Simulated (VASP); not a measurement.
# BaHCl (P4/nmm) in VASP: further runs, part 2 of 2

VASP 6.6.1. Earlier steps stand in the parts before.

## (3) Single point, r2SCAN

This run uses another cell than the first one, of 24.28 Å³/atom.

Input file POSCAR:

```
BaHCl
1.0
    4.4612529300      0.0000000000      0.0000000000
    0.0000000000      4.4612529300      0.0000000000
    0.0000000000      0.0000000000      7.3189508200
Ba H Cl
2 2 2
Direct
    0.0000000000      0.5000000000      0.2071035014
    0.5000000000      0.0000000000      0.7928964986
    0.0000000000      0.0000000000      0.0000000000
    0.5000000000      0.5000000000      0.0000000000
    0.0000000000      0.5000000000      0.6539662731
    0.5000000000      0.0000000000      0.3460337269
```

Input file INCAR.step1:

```
  PREC = Accurate
  ENCUT = 520
  ISMEAR = -1
  SIGMA = 0.02
  LREAL = F
  LASPH = T
  NELM = 80
  NBANDS = 27
  GGA = PE
  ALGO = Normal
  EDIFF = 1E-4
  LWAVE = T
  LCHARG = F
```

Input file INCAR.step2:

```
  PREC = Accurate
  ENCUT = 520
  EDIFF = 1E-6
  ISMEAR = -1
  SIGMA = 0.02
  LREAL = F
  LASPH = T
  NELM = 80
  ALGO = Normal
  ISIF = 2
  LWAVE = F
  LCHARG = T
  METAGGA = R2SCAN
  LMIXTAU = T
  LELF = T
  LVHAR = T
  NBANDS = 27
  ISTART = 1
```

Input file KPOINTS:

```
regular mesh
0
Gamma
  6 6 4
```

Potentials or basis: VASP PAW PBE potentials, release 64 (Ba_sv, H, Cl).

Launch:

```console
$ cat potpaw_PBE.64/Ba_sv/POTCAR potpaw_PBE.64/H/POTCAR potpaw_PBE.64/Cl/POTCAR > POTCAR
$ cp INCAR.step1 INCAR
$ mpirun -np 1 vasp_std > vasp.out
$ cp INCAR.step2 INCAR
$ mpirun -np 1 vasp_std > vasp.out
```

It took 13 min on 1 thread of Oxide Virtual Turin-like, shared host; peak memory 0.31 GiB.

Results (log left out):

```
Free energy            : -82.8085 eV
Pressure               : -0.9 GPa
Largest force          : 0.020 eV/Å
Band gap on the k mesh : 3.93 eV
```

Forces on the atoms (eV/Å):
```
Ba   0.000  0.000  0.020
Ba   0.000  0.000 -0.020
H    0.000  0.000  0.000
H    0.000  0.000  0.000
Cl   0.000  0.000 -0.012
Cl   0.000  0.000  0.012
```

Stress tensor (GPa, compression positive):
```
-0.99  0.00  0.00
 0.00 -0.99  0.00
 0.00  0.00 -0.81
```

Levels at points of the mesh, in eV from the valence-band top:
```csv
k point,band 15,band 16,band 17,band 18,band 19,band 20,band 21,band 22
"(0.00, 0.00, 0.00)",-1.75,-1.75,-0.73,-0.28,4.43,4.94,5.51,5.51
"(0.50, 0.00, 0.00)",-2.04,-2.04,-0.22,-0.22,5.34,5.34,5.71,5.71
"(0.50, 0.50, 0.00)",-1.87,-1.87,-0.27,-0.27,4.86,4.86,7.64,7.64
"(0.00, 0.00, 0.50)",-1.74,-1.74,-0.26,0.00,3.93,4.86,5.73,5.73
"(0.50, 0.00, 0.50)",-2.06,-2.06,-0.09,-0.09,5.51,5.51,6.23,6.23
"(0.50, 0.50, 0.50)",-1.86,-1.86,-0.25,-0.25,5.75,5.75,6.85,6.85
```

Caveat: the PAW data sets were made with another functional, which shifts forces and pressure a little; spin-orbit coupling is left out, which moves the levels of the heavy elements. r2SCAN opens gaps a little over a GGA but as a rule still falls short of measured ones.

## (4) Single point, r2SCAN

Input file POSCAR:

```
BaHCl
1.0
    4.4896693200      0.0000000000      0.0000000000
    0.0000000000      4.4896693200      0.0000000000
    0.0000000000      0.0000000000      7.3655696000
Ba H Cl
2 2 2
Direct
    0.0000000000      0.5000000000      0.2069306876
    0.5000000000      0.0000000000      0.7930693124
    0.0000000000      0.0000000000      0.0000000000
    0.5000000000      0.5000000000      0.0000000000
    0.0000000000      0.5000000000      0.6538581644
    0.5000000000      0.0000000000      0.3461418356
```

INCAR.step1 is that of step 3.

Edit INCAR.step2 of step 3 so:

```diff
@@ -11,7 +11,5 @@
   LWAVE = F
-  LCHARG = T
+  LCHARG = F
   METAGGA = R2SCAN
   LMIXTAU = T
-  LELF = T
-  LVHAR = T
   NBANDS = 27
```

KPOINTS is that of step 3.

Launch:

```console
$ cat potpaw_PBE.64/Ba_sv/POTCAR potpaw_PBE.64/H/POTCAR potpaw_PBE.64/Cl/POTCAR > POTCAR
$ cp INCAR.step1 INCAR
$ mpirun -np 1 vasp_std > vasp.out
$ cp INCAR.step2 INCAR
$ mpirun -np 1 vasp_std > vasp.out
```

It took 12 min on 1 thread of Oxide Virtual Turin-like, shared host; peak memory 0.31 GiB.

It converged, with:

| Quantity | Value |
| --- | --- |
| Free energy | -82.7884 eV |
| Pressure | -1.5 GPa |
| Largest force | 0.019 eV/Å |
| Band gap on the k mesh | 3.98 eV |

Forces on the atoms (eV/Å):
```
Ba   0.000  0.000  0.019
Ba   0.000  0.000 -0.019
H    0.000  0.000  0.000
H    0.000  0.000  0.000
Cl   0.000  0.000 -0.014
Cl   0.000  0.000  0.014
```

Stress tensor (GPa, compression positive):
```
-1.58  0.00  0.00
 0.00 -1.58  0.00
 0.00  0.00 -1.35
```

Levels at points of the mesh, in eV from the valence-band top:
```csv
k point,band 15,band 16,band 17,band 18,band 19,band 20,band 21,band 22
"(0.00, 0.00, 0.00)",-1.70,-1.70,-0.71,-0.22,4.46,4.93,5.51,5.51
"(0.50, 0.00, 0.00)",-1.98,-1.98,-0.18,-0.18,5.34,5.34,5.71,5.71
"(0.50, 0.50, 0.00)",-1.83,-1.83,-0.24,-0.24,4.85,4.85,7.61,7.61
"(0.00, 0.00, 0.50)",-1.69,-1.69,-0.20,0.00,3.98,4.82,5.72,5.72
"(0.50, 0.00, 0.50)",-1.99,-1.99,-0.07,-0.07,5.51,5.51,6.21,6.21
"(0.50, 0.50, 0.50)",-1.81,-1.81,-0.22,-0.22,5.71,5.71,6.84,6.84
```

Caveat: the PAW data sets were made with another functional, which shifts forces and pressure a little; spin-orbit coupling is left out, which moves the levels of the heavy elements. A k mesh can miss the band edges.

## (5) The runs side by side

| task | cell | gap on the mesh (eV) | pressure (GPa) | largest force (eV/Å) |
| --- | --- | --- | --- | --- |
| relaxation of the atoms | atoms relaxed from a = 4.490, b = 4.490, c = 7.366 Å, 6 atoms, atomic positions A | 3.98 | -1.5 | 0.01 |
| single point | a = 4.461, b = 4.461, c = 7.319 Å, 6 atoms, atomic positions B | 3.93 | -0.9 | 0.02 |
| single point | a = 4.490, b = 4.490, c = 7.366 Å, 6 atoms, atomic positions C | 3.98 | -1.5 | 0.02 |

Alike in all rows: level r2SCAN; potentials or basis VASP PAW PBE potentials, release 64 (Ba_sv, H, Cl); no spin polarisation; k mesh 6 × 6 × 4; cutoff (eV) 520; smearing fermi-dirac 0.02 eV.

Caveats: the PAW data sets were made with another functional, which shifts forces and pressure a little; spin-orbit coupling is left out, which moves the levels of the heavy elements.

Absolute energies hang on the potentials; compare differences alone.
